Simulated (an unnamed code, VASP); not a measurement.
# Cross-check of ScAl3 between VASP and the unnamed code

One calculation is typed for both programs; each brings its own data sets. How far apart do they land? The cell is taken from a series of runs on this material, whose earlier steps may have relaxed, scaled, displaced or heated it; both programs get it as it stands.

Calculated with the unnamed code; plane waves, with VASP 6.6.1 beside it; PBEsol.

### Step 1. Starting point

Symmetry: Pm-3m, No. 221, cubic system. The conventional cell has a = 4.111 Å, b = 4.111 Å, c = 4.111 Å, α = 90.00°, β = 90.00°, γ = 90.00°. Nearest to Sc lie 12 Al at 2.91 Å. Nearest to Al lie 4 Sc at 2.91 Å and 8 Al at 2.91 Å. Farther neighbours are not listed.

### Step 2. VASP: zone-centre phonons, PBEsol

Second derivatives magnify differences that forces hide, and they need a tight electronic threshold.

Lines of VASP's logs that name or quote its potential files are left out.

INCAR

```
SYSTEM = ScAl3
PREC = Accurate
ENCUT = 500
EDIFF = 1E-08
NELM = 120
ISMEAR = 1
SIGMA = 0.2
LREAL = .FALSE.
ALGO = Normal
GGA = PS
NBANDS = 16
LASPH = .TRUE.
LORBIT = 11
LWAVE = .FALSE.
LCHARG = .FALSE.
ISIF = 2
IBRION = 8
GGA_COMPAT = .FALSE.
KPAR = 2
```

POSCAR

```
ScAl3
1.0
    4.1112813269      0.0000000000      0.0000000000
    0.0000000000      4.1112813269      0.0000000000
    0.0000000000      0.0000000000      4.1112813269
Sc Al
1 3
Direct
    0.0000000000      0.0000000000      0.0000000000
    0.5000000000      0.0000000000      0.5000000000
    0.0000000000      0.5000000000      0.5000000000
    0.5000000000      0.5000000000      0.0000000000
```

KPOINTS

```
Automatic mesh
0
Gamma
10 10 10
0 0 0
```

Potentials, in the order of the species: Sc_sv and Al (PBE family, release 64).

Run with:

```sh
$ mpirun -np 2 vasp_std
```

Numbers of over 12 decimals in the logs are rounded to 6 here.

What it wrote:

```text
[banner, memory and clock lines left out]
running    2 mpi-ranks, on    1 nodes
 distrk:  each k-point on    1 cores,    2 groups
 distr:  one band on    1 cores,    1 groups

 POSCAR found type information on POSCAR ScAl
 POSCAR found :  2 types and       4 ions
|                                                                             |
|               ----> ADVICE to this user running VASP <----                  |
|                                                                             |
|     You enforced a specific xc type in the INCAR file but a different       |
|     [... a line on the potential file left out ...]
|     I HOPE YOU KNOW WHAT YOU ARE DOING!                                     |
|                                                                             |

 LDA part: xc-table for (Slater+PW92), standard interpolation
 POSCAR, INCAR and KPOINTS ok, starting setup
 FFT: planning ... GRIDC
 FFT: planning ... GRID_SOFT
 FFT: planning ... GRID
 WAVECAR not read
 entering main loop
       N       E                     dE             d eps       ncg     rms          rms(c)
DAV:   1     0.101451973705E+03    0.10145E+03   -0.81896E+03  1792   0.110E+03
DAV:   2    -0.165004752886E+02   -0.11795E+03   -0.11575E+03  1816   0.308E+02
DAV:   3    -0.217311570012E+02   -0.52307E+01   -0.50332E+01  2776   0.579E+01
DAV:   4    -0.218264506527E+02   -0.95294E-01   -0.94865E-01  2376   0.848E+00
DAV:   5    -0.218291604900E+02   -0.27098E-02   -0.27098E-02  2672   0.132E+00    0.897E+00
DAV:   6    -0.208332099642E+02    0.99595E+00   -0.45952E+00  2936   0.228E+01    0.315E+00
DAV:   7    -0.207757615704E+02    0.57448E-01   -0.11613E-01  2480   0.264E+00    0.180E+00
DAV:   8    -0.207481222719E+02    0.27639E-01   -0.43681E-02  2992   0.171E+00    0.263E-01
DAV:   9    -0.207476909654E+02    0.43131E-03   -0.47464E-03  2520   0.805E-01    0.142E-01
DAV:  10    -0.207475367159E+02    0.15425E-03   -0.56154E-04  3000   0.254E-01    0.754E-02
DAV:  11    -0.207475531659E+02   -0.16450E-04   -0.69341E-05  2984   0.663E-02    0.453E-02
DAV:  12    -0.207475283428E+02    0.24823E-04   -0.17338E-04  2880   0.142E-01    0.322E-03
DAV:  13    -0.207475282960E+02    0.46755E-07   -0.45221E-06  2784   0.211E-02    0.269E-03
DAV:  14    -0.207475282891E+02    0.68828E-08   -0.13546E-07  2872   0.341E-03    0.124E-03
DAV:  15    -0.207475283110E+02   -0.21828E-07   -0.65826E-08  2440   0.243E-03    0.101E-04
DAV:  16    -0.207475283043E+02    0.66402E-08   -0.29891E-09  1304   0.556E-04
   1 F= -.20747528E+02 E0= -.20747723E+02  d E =0.584116E-03
 Linear response reoptimize wavefunctions to high precision
DAV:   1    -0.207475283041E+02    0.26421E-09   -0.17260E-09  1624   0.362E-04
DAV:   2    -0.207475283041E+02   -0.25921E-10   -0.87822E-11  1176   0.782E-05
 Linear response DOF=           3
 Linear response progress:
  Degree of freedom:   1/  3
       N       E                     dE             d eps       ncg     rms          rms(c)
RMM:   1    -0.765096107017E+00   -0.76510E+00   -0.66810E+01  4237   0.170E+02
RMM:   2    -0.761231076273E+00    0.38650E-02   -0.16334E-01  5851   0.394E+00    0.123E-01
RMM:   3    -0.761197772776E+00    0.33303E-04   -0.18458E-02  6739   0.977E-01    0.435E-02
RMM:   4    -0.760319363484E+00    0.87841E-03   -0.13763E-03  7377   0.271E-01    0.227E-02
RMM:   5    -0.760148235010E+00    0.17113E-03   -0.18727E-04  7840   0.857E-02    0.868E-03
RMM:   6    -0.760187104032E+00   -0.38869E-04   -0.15362E-05  7661   0.304E-02    0.458E-03
RMM:   7    -0.760220900374E+00   -0.33796E-04   -0.30440E-06  7831   0.120E-02    0.783E-04
RMM:   8    -0.760228734889E+00   -0.78345E-05   -0.56835E-07  8109   0.397E-03    0.311E-04
RMM:   9    -0.760235705693E+00   -0.69708E-05   -0.16888E-07  7715   0.165E-03    0.130E-04
RMM:  10    -0.760238697791E+00   -0.29921E-05   -0.39243E-08  7589   0.800E-04    0.239E-05
RMM:  11    -0.760239190388E+00   -0.49260E-06   -0.44602E-08  8550   0.339E-04    0.103E-05
RMM:  12    -0.760239352313E+00   -0.16192E-06   -0.12315E-08  8150   0.157E-04    0.254E-06
RMM:  13    -0.760239338951E+00    0.13362E-07   -0.19805E-08  7997   0.958E-05    0.249E-06
RMM:  14    -0.760239415714E+00   -0.76763E-07   -0.84973E-09  6783   0.741E-05    0.364E-06
RMM:  15    -0.760239351789E+00    0.63925E-07   -0.85638E-09  6840   0.555E-05    0.180E-06
RMM:  16    -0.760239356056E+00   -0.42670E-08   -0.50806E-09  6879   0.391E-05    0.169E-06
 first order change of Fermi-energy   0.64332E-03
 force on displaced ion       1 direction 1 :  -9.065  -0.000   0.000
 Linear response progress:
  Degree of freedom:   2/  3
       N       E                     dE             d eps       ncg     rms          rms(c)
RMM:   1    -0.825405274475E-02   -0.82541E-02    0.17503E-02 15261   0.126E+00
RMM:   2    -0.758354209010E-02    0.67051E-03   -0.58441E-04 10002   0.221E-01    0.456E-02
RMM:   3    -0.760526989557E-02   -0.21728E-04   -0.29182E-04 12038   0.103E-01    0.227E-02
RMM:   4    -0.768569449279E-02   -0.80425E-04   -0.75473E-05 12646   0.484E-02    0.911E-03
RMM:   5    -0.770463047885E-02   -0.18936E-04   -0.53390E-06 13070   0.232E-02    0.330E-03
RMM:   6    -0.770982381446E-02   -0.51933E-05   -0.53985E-07 13195   0.501E-03    0.163E-03
RMM:   7    -0.770881775167E-02    0.10061E-05   -0.68773E-08 13152   0.231E-03    0.507E-04
RMM:   8    -0.770971931288E-02   -0.90156E-06   -0.19975E-08 12384   0.896E-04    0.114E-04
RMM:   9    -0.770951233448E-02    0.20698E-06    0.53794E-11 13326   0.392E-04    0.122E-04
RMM:  10    -0.770954737842E-02   -0.35044E-07    0.52103E-10 14163   0.122E-04    0.237E-05
RMM:  11    -0.770962421582E-02   -0.76837E-07   -0.43106E-10 11527   0.868E-05    0.157E-05
RMM:  12    -0.770963043431E-02   -0.62185E-08   -0.59621E-11 12582   0.276E-05    0.127E-05
 first order change of Fermi-energy   0.19746E-04
 force on displaced ion       2 direction 1 :  -5.950   0.000   0.000
 Linear response progress:
  Degree of freedom:   3/  3
       N       E                     dE             d eps       ncg     rms          rms(c)
RMM:   1    -0.793601748293E-02   -0.79360E-02    0.23428E-02  9382   0.673E-01
RMM:   2    -0.720872077206E-02    0.72730E-03   -0.34117E-04  6250   0.155E-01    0.410E-02
RMM:   3    -0.720378720270E-02    0.49336E-05   -0.18644E-04  6778   0.788E-02    0.204E-02
RMM:   4    -0.725970537402E-02   -0.55918E-04   -0.81871E-05  7443   0.370E-02    0.759E-03
RMM:   5    -0.725927764652E-02    0.42773E-06   -0.43118E-06  7179   0.176E-02    0.306E-03
RMM:   6    -0.726536608255E-02   -0.60884E-05   -0.85731E-07  7509   0.638E-03    0.116E-03
RMM:   7    -0.726359727292E-02    0.17688E-05   -0.77004E-08  7603   0.222E-03    0.472E-04
RMM:   8    -0.726379280066E-02   -0.19553E-06   -0.53034E-09  7517   0.629E-04    0.110E-04
RMM:   9    -0.726398936814E-02   -0.19657E-06   -0.12402E-09  7904   0.241E-04    0.119E-04
RMM:  10    -0.726414553710E-02   -0.15617E-06   -0.62901E-10  7326   0.105E-04    0.186E-05
RMM:  11    -0.726415681150E-02   -0.11274E-07   -0.15183E-10  8004   0.391E-05    0.135E-05
RMM:  12    -0.726415499762E-02    0.18139E-08   -0.30398E-11  7545   0.143E-05    0.138E-06
 first order change of Fermi-energy   0.24341E-04
 force on displaced ion       2 direction 2 :  -0.000  -4.447   0.000
 Linear response finished
```

Parts of OUTCAR (step 2):

```text
ion  position               nearest neighbor table
   1  0.000  0.000  0.000-   2 2.91   3 2.91   4 2.91   2 2.91   3 2.91   3 2.91   4 2.91   3 2.91
                             2 2.91   4 2.91   2 2.91   4 2.91
   2  0.500  0.000  0.500-   1 2.91   3 2.91   4 2.91   1 2.91   4 2.91   3 2.91   4 2.91   4 2.91
                             1 2.91   3 2.91   1 2.91   3 2.91
   3  0.000  0.500  0.500-   1 2.91   2 2.91   4 2.91   1 2.91   4 2.91   1 2.91   2 2.91   1 2.91
                             2 2.91   4 2.91   4 2.91   2 2.91
   4  0.500  0.500  0.000-   1 2.91   2 2.91   3 2.91   2 2.91   3 2.91   1 2.91   2 2.91   2 2.91
                             1 2.91   3 2.91   3 2.91   1 2.91

  LATTYP: Found a simple cubic cell.
 ALAT       =     4.1112813269

 Subroutine GETGRP returns: Found 48 space group operations
 (whereof 48 operations were pure point group operations)

The static configuration has the point symmetry O_h .

 Found     56 irreducible k-points:

   k-points           NKPTS =     56   k-points in BZ     NKDIM =     56   number of bands    NBANDS=     16

   dimension x,y,z NGX =    30 NGY =   30 NGZ =   30
   dimension x,y,z NGXF=    60 NGYF=   60 NGZF=   60

   ENCUT  =  500.0 eV  36.75 Ry    6.06 a.u.   7.50  7.50  7.50*2*pi/ulx,y,z

   NELECT =      20.0000    total number of electrons

 k-points in reciprocal lattice and weights: Automatic mesh
   0.00000000  0.00000000  0.00000000       0.001
   0.10000000  0.00000000  0.00000000       0.006
   0.20000000  0.00000000  0.00000000       0.006
   0.30000000  0.00000000  0.00000000       0.006
   0.40000000  0.00000000  0.00000000       0.006
   0.50000000  0.00000000  0.00000000       0.003
   0.10000000  0.10000000  0.00000000       0.012
   0.20000000  0.10000000  0.00000000       0.024
   0.30000000  0.10000000  0.00000000       0.024
[...]
0.50000000  0.50000000  0.40000000       0.006
   0.50000000  0.50000000  0.50000000       0.001

 average (electrostatic) potential at core
       1 -43.2121       2 -73.0238       3 -73.0238       4 -73.0238

  Total       -1.0581598     -1.0581598     -1.0581598      0.0000000      0.0000000     -0.0000000
  in kB      -24.3966538    -24.3966538    -24.3966538      0.0000000      0.0000000     -0.0000000
  external PRESSURE =     -24.3966538 kB  Pullay stress =       0.0000000 kB

  energy-cutoff  :      500.00
  volume of cell :       69.49
      direct lattice vectors                 reciprocal lattice vectors
     4.111281327  0.000000000  0.000000000     0.243233172  0.000000000  0.000000000
     0.000000000  4.111281327  0.000000000     0.000000000  0.243233172  0.000000000
     0.000000000  0.000000000  4.111281327     0.000000000  0.000000000  0.243233172

 POSITION                                       TOTAL-FORCE (eV/Angst)
 -----------------------------------------------------------------------------------
      0.00000      0.00000      0.00000         0.000000      0.000000      0.000000
      2.05564      0.00000      2.05564         0.000000      0.000000      0.000000
      0.00000      2.05564      2.05564         0.000000      0.000000      0.000000
      2.05564      2.05564      0.00000         0.000000      0.000000      0.000000
 -----------------------------------------------------------------------------------
    total drift:                                0.000000     -0.000000      0.000000

 Eigenvectors and eigenvalues of the dynamical matrix
 ----------------------------------------------------

   1 f  =    9.660137 THz    60.696429 2PiTHz  322.227476 cm-1    39.951097 meV
             X         Y         Z           dx          dy          dz
      0.000000  0.000000  0.000000     0.377732    0.275555   -0.430945
      2.055641  0.000000  2.055641    -0.310267    0.096982    0.353977
      0.000000  2.055641  2.055641     0.132944   -0.226340    0.353977
      2.055641  2.055641  0.000000    -0.310267   -0.226340   -0.151673

   2 f  =    9.660137 THz    60.696429 2PiTHz  322.227476 cm-1    39.951097 meV
             X         Y         Z           dx          dy          dz
      0.000000  0.000000  0.000000    -0.474494    0.388850   -0.167265
      2.055641  0.000000  2.055641     0.389747    0.136857    0.137390
      0.000000  2.055641  2.055641    -0.167000   -0.319400    0.137390
      2.055641  2.055641  0.000000     0.389747   -0.319400   -0.058869

   3 f  =    9.660137 THz    60.696429 2PiTHz  322.227476 cm-1    39.951097 meV
             X         Y         Z           dx          dy          dz
      0.000000  0.000000  0.000000     0.191050    0.420941    0.436617
      2.055641  0.000000  2.055641    -0.156928    0.148151   -0.358635
      0.000000  2.055641  2.055641     0.067241   -0.345759   -0.358635
      2.055641  2.055641  0.000000    -0.156928   -0.345759    0.153669

   4 f  =    7.458952 THz    46.865976 2PiTHz  248.803850 cm-1    30.847732 meV
             X         Y         Z           dx          dy          dz
      0.000000  0.000000  0.000000     0.000000    0.000000    0.000000
      2.055641  0.000000  2.055641    -0.126453   -0.000000   -0.634308
      0.000000  2.055641  2.055641    -0.000000    0.285768    0.634308
      2.055641  2.055641  0.000000     0.126453   -0.285768   -0.000000

   5 f  =    7.458952 THz    46.865976 2PiTHz  248.803850 cm-1    30.847732 meV
             X         Y         Z           dx          dy          dz
      0.000000  0.000000  0.000000     0.000000    0.000000   -0.000000
      2.055641  0.000000  2.055641     0.646628   -0.000000   -0.000000
      0.000000  2.055641  2.055641    -0.000000    0.286133    0.000000
      2.055641  2.055641  0.000000    -0.646628   -0.286133    0.000000

   6 f  =    7.458952 THz    46.865976 2PiTHz  248.803850 cm-1    30.847732 meV
             X         Y         Z           dx          dy          dz
      0.000000  0.000000  0.000000    -0.000000   -0.000000    0.000000
      2.055641  0.000000  2.055641    -0.256675    0.000000    0.312496
      0.000000  2.055641  2.055641     0.000000    0.580055   -0.312496
      2.055641  2.055641  0.000000     0.256675   -0.580055    0.000000

   7 f  =    6.957601 THz    43.715894 2PiTHz  232.080577 cm-1    28.774311 meV
             X         Y         Z           dx          dy          dz
      0.000000  0.000000  0.000000    -0.428883   -0.233690    0.000006
      2.055641  0.000000  2.055641    -0.099713    0.410380    0.000001
      0.000000  2.055641  2.055641     0.753158   -0.054331    0.000001
      2.055641  2.055641  0.000000    -0.099713   -0.054331   -0.000011

   8 f  =    6.957601 THz    43.715894 2PiTHz  232.080577 cm-1    28.774311 meV
             X         Y         Z           dx          dy          dz
      0.000000  0.000000  0.000000    -0.233690    0.428883   -0.000001
      2.055641  0.000000  2.055641    -0.054331   -0.753158   -0.000000
      0.000000  2.055641  2.055641     0.410380    0.099713   -0.000000
      2.055641  2.055641  0.000000    -0.054331    0.099713    0.000001

   9 f  =    6.957601 THz    43.715894 2PiTHz  232.080577 cm-1    28.774311 meV
             X         Y         Z           dx          dy          dz
      0.000000  0.000000  0.000000    -0.000005   -0.000004   -0.488418
      2.055641  0.000000  2.055641    -0.000001    0.000006   -0.113554
      0.000000  2.055641  2.055641     0.000009   -0.000001   -0.113554
      2.055641  2.055641  0.000000    -0.000001   -0.000001    0.857706

  10 f/i=    0.000456 THz     0.002864 2PiTHz    0.015202 cm-1     0.001885 meV
             X         Y         Z           dx          dy          dz
      0.000000  0.000000  0.000000     0.044051    0.024263    0.595477
      2.055641  0.000000  2.055641     0.034125    0.018794    0.461295
      0.000000  2.055641  2.055641     0.034121    0.018796    0.461295
      2.055641  2.055641  0.000000     0.034125    0.018796    0.461236

  11 f/i=    0.000456 THz     0.002864 2PiTHz    0.015202 cm-1     0.001885 meV
             X         Y         Z           dx          dy          dz
      0.000000  0.000000  0.000000    -0.206135    0.560868   -0.007604
      2.055641  0.000000  2.055641    -0.159685    0.434429   -0.005891
      0.000000  2.055641  2.055641    -0.159665    0.434484   -0.005891
      2.055641  2.055641  0.000000    -0.159685    0.434484   -0.005890

  12 f/i=    0.000456 THz     0.002864 2PiTHz    0.015202 cm-1     0.001885 meV
             X         Y         Z           dx          dy          dz
      0.000000  0.000000  0.000000     0.559187    0.204843   -0.049713
      2.055641  0.000000  2.055641     0.433182    0.158664   -0.038511
      0.000000  2.055641  2.055641     0.433127    0.158684   -0.038511
      2.055641  2.055641  0.000000     0.433182    0.158684   -0.038506

 ELASTIC MODULI CONTR FROM IONIC RELAXATION (kBar)
 Direction    XX          YY          ZZ          XY          YZ          ZX
 --------------------------------------------------------------------------------
 XX           0.0000      0.0000      0.0000      0.0000      0.0000      0.0000
 YY           0.0000      0.0000      0.0000      0.0000      0.0000      0.0000
 ZZ           0.0000      0.0000      0.0000      0.0000      0.0000      0.0000
 XY           0.0000      0.0000      0.0000      0.0000      0.0000      0.0000
 YZ           0.0000      0.0000      0.0000      0.0000      0.0000      0.0000
 ZX           0.0000      0.0000      0.0000      0.0000      0.0000      0.0000
 --------------------------------------------------------------------------------
```

(Continued in part 2 of 2.)

[Lines on the potential files, build, host, timing and source positions are cut from VASP's logs without a mark.]

[Logs are printed without paths, hosts, clocks, repeated set-up lines and the standing remarks that a program may print on its own settings, such as how far it seeks lower states.]

[Hosts, paths, dates, database ids (printed as entryN), source tags and the programs' standing remarks are cut or masked in the printed files.]

[VASP runs that did not converge can be left out without a line of their own.]
